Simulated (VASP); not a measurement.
# Li (a cell with a defect) in VASP: single point with PBE

Aim: the single point of Li (a cell with a defect) with PBE.

Program: VASP 6.6.1. These are calculated values, not measurements. Logs are shortened: lines on timing, memory, paths and dates and some standing lists are left out, and cuts for length are marked.

## Step 1: The cell of the first run

The cell holds a defect, 15 atoms: a = 7.648 Å, b = 7.648 Å, c = 7.648 Å, α = 118.27°, β = 80.92°, γ = 118.27°.

## Step 2: Single point, PBE

Input file INCAR:

```
SYSTEM = Li
  PREC = Accurate
  ENCUT = 520
  EDIFF = 1E-6
  ISMEAR = -1
  SIGMA = 0.05
  LREAL = Auto
  LASPH = .TRUE.
  NELM = 100
  ALGO = Normal
  ISIF = 2
  LWAVE = .FALSE.
  LCHARG = .TRUE.
  GGA = PE
  LELF = .TRUE.
  LVHAR = .TRUE.
  NBANDS = 36
```

Input file KPOINTS:

```
regular mesh
0
G
  4 6 4
  0 0 0
```

Input file POSCAR:

```
Li
1.0
   -5.2639500000      5.2639500000      1.7546500000
    5.2639500000     -1.7546500000      5.2639500000
    1.7546500000      5.2639500000     -5.2639500000
Li
15
Direct
   -0.0135237218     -0.0062423640     -0.0135237218
    0.5034428867      0.0090847263      0.5034428867
    0.4342211599      0.1387147636      0.9633104965
    0.3157788401      0.3612852364      0.7866895035
    0.2465571133      0.4909152737      0.2465571133
    0.1877062333      0.6457540015      0.7036472874
    0.1401356510      0.7735291417      0.1401356510
    0.0463527126      0.8542459985      0.5622937667
    0.9633104965      0.1387147636      0.4342211599
    0.8750000000      0.2500000000      0.8750000000
    0.7866895035      0.3612852364      0.3157788401
    0.7635237218      0.5062423640      0.7635237218
    0.7036472874      0.6457540015      0.1877062333
    0.6098643490      0.7264708583      0.6098643490
    0.5622937667      0.8542459985      0.0463527126
```

Potentials or basis: VASP PAW PBE potentials, release 64 (Li_sv).

Launch:

```bash
$ cat potpaw_PBE.64/Li_sv/POTCAR > POTCAR
$ mpirun -np 1 vasp_std > vasp.out
```

OUTCAR:

```text
SYSTEM = Li
   PREC = Accurate
   ENCUT = 520
   EDIFF = 1E-6
   ISMEAR = -1
   LREAL = Auto
   LASPH = .TRUE.
   NELM = 100
   ISIF = 2
   GGA = PE

 ion  position               nearest neighbor table
   1  0.986  0.994  0.986-
   2  0.503  0.009  0.503-
   3  0.434  0.139  0.963-
   4  0.316  0.361  0.787-
   5  0.247  0.491  0.247-
   6  0.188  0.646  0.704-
   7  0.140  0.774  0.140-
   8  0.046  0.854  0.562-
   9  0.963  0.139  0.434-
  10  0.875  0.250  0.875-
  11  0.787  0.361  0.316-
  12  0.764  0.506  0.764-
  13  0.704  0.646  0.188-
  14  0.610  0.726  0.610-
  15  0.562  0.854  0.046-

  LATTYP: Found a base centered monoclinic cell.
 ALAT       =    11.6390313768
 B/A-ratio  =     0.8528028654
 C/A-ratio  =     0.6571287407
 COS(beta)  =    -0.6225430175

  Lattice vectors:

 A1 = (   1.7546500000,   5.2639500000,  -5.2639500000)
 A2 = (  -5.2639500000,   5.2639500000,   1.7546500000)
 A3 = (   5.2639500000,  -1.7546500000,   5.2639500000)

Analysis of symmetry for initial positions (statically):
=====================================================================
 Subroutine PRICEL returns:
 Original cell was already a primitive cell.

 Routine SETGRP: Setting up the symmetry group for a
 base centered monoclinic supercell.

 Subroutine GETGRP returns: Found  4 space group operations
 (whereof  2 operations were pure point group operations)
 out of a pool of  4 trial point group operations.

The static configuration has the point symmetry C_1h.
 The point group associated with its full space group is C_2h.

Analysis of symmetry for dynamics (positions and initial velocities):
=====================================================================
 Subroutine PRICEL returns:
 Original cell was already a primitive cell.

 Routine SETGRP: Setting up the symmetry group for a
 base centered monoclinic supercell.

 Subroutine GETGRP returns: Found  4 space group operations
 (whereof  2 operations were pure point group operations)
 out of a pool of  4 trial point group operations.

The dynamic configuration has the point symmetry C_1h.
 The point group associated with its full space group is C_2h.

 Subroutine INISYM returns: Found  4 space group operations
 (whereof  2 operations are pure point group operations),
 and found     1 'primitive' translations

----------------------------------------------------------------------------------------

                                     Primitive cell

  volume of cell :     345.7415

  direct lattice vectors                    reciprocal lattice vectors
    -5.263950000  5.263950000  1.754650000    -0.053429459  0.106858918  0.089049098
     5.263950000 -1.754650000  5.263950000     0.106858918  0.071239278  0.106858918
     1.754650000  5.263950000 -5.263950000     0.089049098  0.106858918 -0.053429459

  length of vectors
     7.648342031  7.648342031  7.648342031     0.149007642  0.167070917  0.149007642

  position of ions in fractional coordinates (direct lattice)
     0.986476278  0.993757636  0.986476278
     0.503442887  0.009084726  0.503442887
     0.434221160  0.138714764  0.963310497
     0.315778840  0.361285236  0.786689503
     0.246557113  0.490915274  0.246557113
     0.187706233  0.645754002  0.703647287
     0.140135651  0.773529142  0.140135651
     0.046352713  0.854245998  0.562293767
     0.963310497  0.138714764  0.434221160
     0.875000000  0.250000000  0.875000000
     0.786689503  0.361285236  0.315778840
     0.763523722  0.506242364  0.763523722
     0.703647287  0.645754002  0.187706233
     0.609864349  0.726470858  0.609864349
     0.562293767  0.854245998  0.046352713

  ion indices of the primitive-cell ions
   primitive index   ion index
                 1           1
                 2           2
                 3           3
                 4           4
                 5           5
                 6           6
                 7           7
                 8           8
                 9           9
                10          10
                11          11
                12          12
                13          13
                14          14
                15          15

----------------------------------------------------------------------------------------

 KPOINTS: regular mesh

Automatic generation of k-mesh.
 Grid dimensions read from file:
 generate k-points for:    4    6    4

 Generating k-lattice:

  Cartesian coordinates                     Fractional coordinates (reciprocal lattice)
    -0.013357365  0.026714729  0.022262275     0.250000000 -0.000000000  0.000000000
     0.017809820  0.011873213  0.017809820    -0.000000000  0.166666667 -0.000000000
     0.022262275  0.026714729 -0.013357365     0.000000000  0.000000000  0.250000000

  Length of vectors
     0.037251910  0.027845153  0.037251910

  Shift w.r.t. Gamma in fractional coordinates (k-lattice)
     0.000000000  0.000000000  0.000000000

 Subroutine IBZKPT returns following result:
 ===========================================

 Found     34 irreducible k-points:

 Following reciprocal coordinates:
            Coordinates               Weight
  0.000000  0.000000  0.000000      1.000000
  0.250000  0.000000  0.000000      4.000000
  0.500000  0.000000  0.000000      2.000000
 -0.000000  0.166667 -0.000000      2.000000
  0.250000  0.166667  0.000000      4.000000
  0.500000  0.166667  0.000000      4.000000
[... 16 lines left out ...]
 -0.250000  0.333333  0.250000      4.000000
  0.250000  0.500000  0.250000      2.000000
 [... further k-points ...]
   k-points           NKPTS =     34   k-points in BZ     NKDIM =     34   number of bands    NBANDS=     36
   number of dos      NEDOS =    301   number of ions     NIONS =     15
   total plane-waves  NPLWV = 216000
   dimension x,y,z NGX =    60 NGY =   60 NGZ =   60
   dimension x,y,z NGXF=   120 NGYF=  120 NGZF=  120
   ions per type =              15
   NGX,Y,Z   is equivalent  to a cutoff of  13.04, 13.04, 13.04 a.u.
   NGXF,Y,Z  is equivalent  to a cutoff of  26.08, 26.08, 26.08 a.u.
 SYSTEM =  Li
   PREC   = accura    normal or accurate (medium, high low for compatibility)
   ISTART =      0    job   : 0-new  1-cont  2-samecut
   ICHARG =      2    charge: 1-file 2-atom 10-const
   ISPIN  =      1    spin polarized calculation?
   LNONCOLLINEAR =      F non collinear calculations
   LSORBIT =      F    spin-orbit coupling
   LASPH  =      T    aspherical Exc in radial PAW
   ENCUT  =  520.0 eV  38.22 Ry    6.18 a.u.  14.22 14.22 14.22*2*pi/ulx,y,z
   NELM   =    100;   NELMIN=  2; NELMDL= -5     # of ELM steps
   EDIFF  = 0.1E-05   stopping-criterion for ELM
   LREAL  =      T    real-space projection
   EDIFFG = 0.1E-04   stopping-criterion for IOM
   NSW    =      0    number of steps for IOM
   IBRION =     -1    ionic relax: 0-MD 1-quasi-New 2-CG
   NFREE  =      0    steps in history (QN), initial steepest desc. (CG)
   ISIF   =      2    stress and relaxation
   ISYM   =      2    0-nonsym 1-usesym 2-fastsym
   POTIM  = 0.5000    time-step for ionic-motion
   TEBEG  =    0.0;   TEEND  =   0.0 temperature during run
   PSTRESS=    0.0 pullay stress
   NELECT =      45.0000    total number of electrons
   NUPDOWN=      -1.0000    fix difference up-down
   EMIN   =  10.00;   EMAX   =-10.00  energy-range for DOS
   EFERMI =   0.00;   METHOD = LEGACY
   ISMEAR =    -1;   SIGMA  =   0.05  broadening in eV -4-tet -1-fermi 0-gaus
   EFERMI_NEDOS =   21; number of points for ismear=-14 and -15
   IALGO  =     38    algorithm
   IMIX   =      4    mixing-type and parameters
     AMIX     =   0.40;   BMIX     =  1.00
     AMIX_MAG =   1.60;   BMIX_MAG =  1.00
  volume/ion in A,a.u.               =      23.05       155.55
  Fermi-wavevector in a.u.,A,eV,Ry     =   0.829650  1.567812  9.365161  0.688320
  Thomas-Fermi vector in A             =   1.942234
   LORBIT       =      0    0 simple, 1 ext, 2 COOP (PROOUT), +10 PAW based schemes
   GGA     = PE    functional components
   LHFCALC =     F    Hartree Fock is set to
   AEXX    =    0.0000 exact exchange contribution
   IVDW    =     0    specifies the selected vdW correction
   LEPSILON=     F    determine dielectric tensor
   LRPA    =     F    only Hartree local field effects (RPA)
 non-spin polarized calculation
  energy-cutoff  :      520.00
  volume of cell :      345.74
 maximum number of plane-waves:      9335
 NGX is ok and might be reduce to    60
   NGX = 29   NGY = 29   NGZ = 29

 number of electron      45.0000025 magnetization

 Free energy of the ion-electron system (eV)
  ---------------------------------------------------
  ext. energy  EPLUGINS =         0.00000000
  ---------------------------------------------------
  free energy    TOTEN  =       -27.94219911 eV

  energy without entropy =      -27.87774407  energy(sigma->0) =      -27.90997159

 E-fermi :   0.2980     XC(G=0):  -6.7201

 val. band max:        0.2975747569   @ k =  -0.2500   0.5000   0.2500
 cond. band min:       0.3183505447   @ k =   0.2500   0.1667   0.0000
 fundamental gap:      0.0207757878
 Fermi energy:         0.2979828534

 k-point     1 :       0.0000    0.0000    0.0000
  band No.  band energies     occupation
      1     -46.5629      2.00000
      2     -46.5606      2.00000
      3     -46.5311      2.00000
      4     -46.5309      2.00000
      5     -46.5121      2.00000
      6     -46.5109      2.00000
[... 26 lines left out ...]
     33       4.6946      0.00000
     34       4.7517      0.00000
[... 820 lines left out ...]
      4     -46.5309      2.00000
      5     -46.5116      2.00000
      6     -46.5115      2.00000
[... 26 lines left out ...]
     33       3.3205      0.00000
     34       3.5813      0.00000

 [... further k-points ...]

 [bands above 34 left out]

------------------------ aborting loop because EDIFF is reached ----------------------------------------

  FORCE on cell =-STRESS in cart. coord.  units (eV):
  Direction    XX          YY          ZZ          XY          YZ          ZX
  --------------------------------------------------------------------------------------
  -------------------------------------------------------------------------------------
  Total       -2.4816251     -2.1503529     -2.4816251     -0.3311098     -0.3311098      0.0216042
  in kB      -11.4999323     -9.9648059    -11.4999323     -1.5343738     -1.5343737      0.1001144
  external PRESSURE =     -10.9882235 kB  Pullay stress =       0.0000000 kB

 VOLUME and BASIS-vectors are now :
 -----------------------------------------------------------------------------
  energy-cutoff  :      520.00
  volume of cell :      345.74
      direct lattice vectors                 reciprocal lattice vectors
    -5.263950000  5.263950000  1.754650000    -0.053429459  0.106858918  0.089049098
     5.263950000 -1.754650000  5.263950000     0.106858918  0.071239278  0.106858918
     1.754650000  5.263950000 -5.263950000     0.089049098  0.106858918 -0.053429459

 POSITION                                       TOTAL-FORCE (eV/Angst)
 -----------------------------------------------------------------------------------
      1.76925      8.64183      1.76925        -0.003105      0.000067     -0.003105
     -1.71891      5.28426     -1.71891        -0.003313      0.002366     -0.003313
      0.13474      7.11314     -3.57872         0.003883      0.004670      0.004094
      1.61991      5.16941     -1.68523        -0.003883     -0.004670     -0.004094
      1.71891      1.73434      1.71891         0.003313     -0.002366      0.003313
      3.64580      3.55897      0.02461        -0.003098      0.000912      0.002815
      3.58004      0.11806      3.58004         0.003962      0.001687      0.003962
      5.23934      1.70498      1.61815        -0.002815     -0.000912      0.003098
     -3.57872      7.11314      0.13474         0.004094      0.004670      0.003883
     -1.75465      8.77325     -1.75465         0.000000      0.000000      0.000000
     -1.68523      5.16941      1.61991        -0.004094     -0.004670     -0.003883
     -0.01460      7.15002     -0.01460         0.003105     -0.000067      0.003105
      0.02461      3.55897      3.64580         0.002815      0.000912     -0.003098
      1.68391      5.14589      1.68391        -0.003962     -0.001687     -0.003962
      1.61815      1.70498      5.23934         0.003098     -0.000912     -0.002815
 -----------------------------------------------------------------------------------
    total drift:                               -0.000000      0.000000      0.000000

  FREE ENERGIE OF THE ION-ELECTRON SYSTEM (eV)
  ---------------------------------------------------
  free  energy   TOTEN  =       -27.9421991132 eV

  energy  without entropy=      -27.8777440693  energy(sigma->0) =      -27.90997159
```

Run time: 17 min. Hardware: 1 thread of Intel Xeon Platinum 8259CL at 2.50GHz (Skylake/Cascade Lake), shared host; peak memory 0.61 GiB.

Results:

| Item | Value |
| --- | --- |
| Free energy | -27.9422 eV |
| Largest force | 0.007 eV/Å |
| Band gap on the k mesh | zero (an odd number of electrons rules out a gap without spin polarisation) |

Forces in eV/Å, atoms in the order of the input:
```
Li  -0.003  0.000 -0.003
Li  -0.003  0.002 -0.003
Li   0.004  0.005  0.004
Li  -0.004 -0.005 -0.004
Li   0.003 -0.002  0.003
Li  -0.003  0.001  0.003
Li   0.004  0.002  0.004
Li  -0.003 -0.001  0.003
Li   0.004  0.005  0.004
Li   0.000  0.000  0.000
Li  -0.004 -0.005 -0.004
Li   0.003  0.000  0.003
Li   0.003  0.001 -0.003
Li  -0.004 -0.002 -0.004
Li   0.003 -0.001 -0.003
```

Levels at points of the mesh, in eV from the Fermi level:
```
           k point  band 19  band 20  band 21  band 22  band 23  band 24  band 25  band 26
(0.00, 0.00, 0.00)    -0.87    -0.80    -0.37    -0.34    -0.33    -0.21    -0.13    -0.09
(0.50, 0.00, 0.00)    -0.91    -0.76    -0.65    -0.52    -0.43    -0.07     0.22     1.00
(0.00, 0.50, 0.00)    -1.37    -1.34    -1.24     0.30     0.30     0.30     0.69     1.23
(0.50, 0.50, 0.00)    -1.30    -1.16    -1.13    -0.35    -0.19     0.67     0.90     0.94
(0.50, 0.00, 0.50)    -1.94    -1.43    -1.39     0.29     0.50     0.62     0.75     0.99
(0.50, 0.50, 0.50)    -1.47    -1.39    -1.25     0.02     0.13     0.44     1.01     1.09
```

Caveat: the cutoff is under 1.25 times the usual one of these potentials, so pressure, stress and relaxed cells hold a basis-set (Pulay) error.
